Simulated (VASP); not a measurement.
**SrSn2As2: single point with PBEsol**

SrSn2As2:

```xyz
5
Lattice="2.0736 1.1972 8.7883 -2.0736 1.1972 8.7883 0.0000 -2.3944 8.7883" Properties=species:S:1:pos:R:3 pbc="T T T"
Sr    0.0000    0.0000    0.0000
Sn    0.0000    0.0000    5.4997
Sn    0.0000    0.0000   20.8651
As    0.0000    0.0000   10.7400
As    0.0000    0.0000   15.6248
```

```yaml
Program: VASP 6.6.1
Task: single point
Functional: PBEsol
Potentials_or_basis: VASP PAW PBE potentials, release 64 (Sr_sv, Sn_d, As)
Cutoff: 520 eV
k_mesh: 5 × 5 × 5
Occupations: gaussian, width 0.01 eV
Spin: no spin polarisation
Dipole_correction: no
Further_INCAR_settings: ALGO = Normal; EDIFF = 1e-06; NBANDS = 32
```

The pressure is 2.3 GPa and the largest force is 0.209 eV/Å. The band gap on the k mesh is 0.03 eV, indirect (least direct gap 0.18 eV).

Forces in eV/Å, atoms in the order of the input:
```
Sr   0.000  0.000  0.000
Sn   0.000  0.000 -0.209
Sn   0.000  0.000  0.209
As   0.000  0.000 -0.125
As   0.000  0.000  0.125
```

Stress tensor (GPa, compression positive):
```
2.72 0.00 0.00
0.00 2.72 0.00
0.00 0.00 1.33
```

Levels at points of the mesh, in eV from the valence-band top:
```tsv
k point	band 22	band 23	band 24	band 25	band 26	band 27
(0.00, 0.00, 0.00)	-1.55	-1.55	0.00	0.18	0.94	0.94
```

Wall time 7 min on 1 thread of AMD EPYC 7R13 Processor (Zen 3), on a shared host, peak memory 0.66 GiB.

Caveat: the PAW data sets were made with another functional, which shifts forces and pressure a little; spin-orbit coupling is left out, which moves the levels of the heavy elements. A k mesh can miss the band edges.
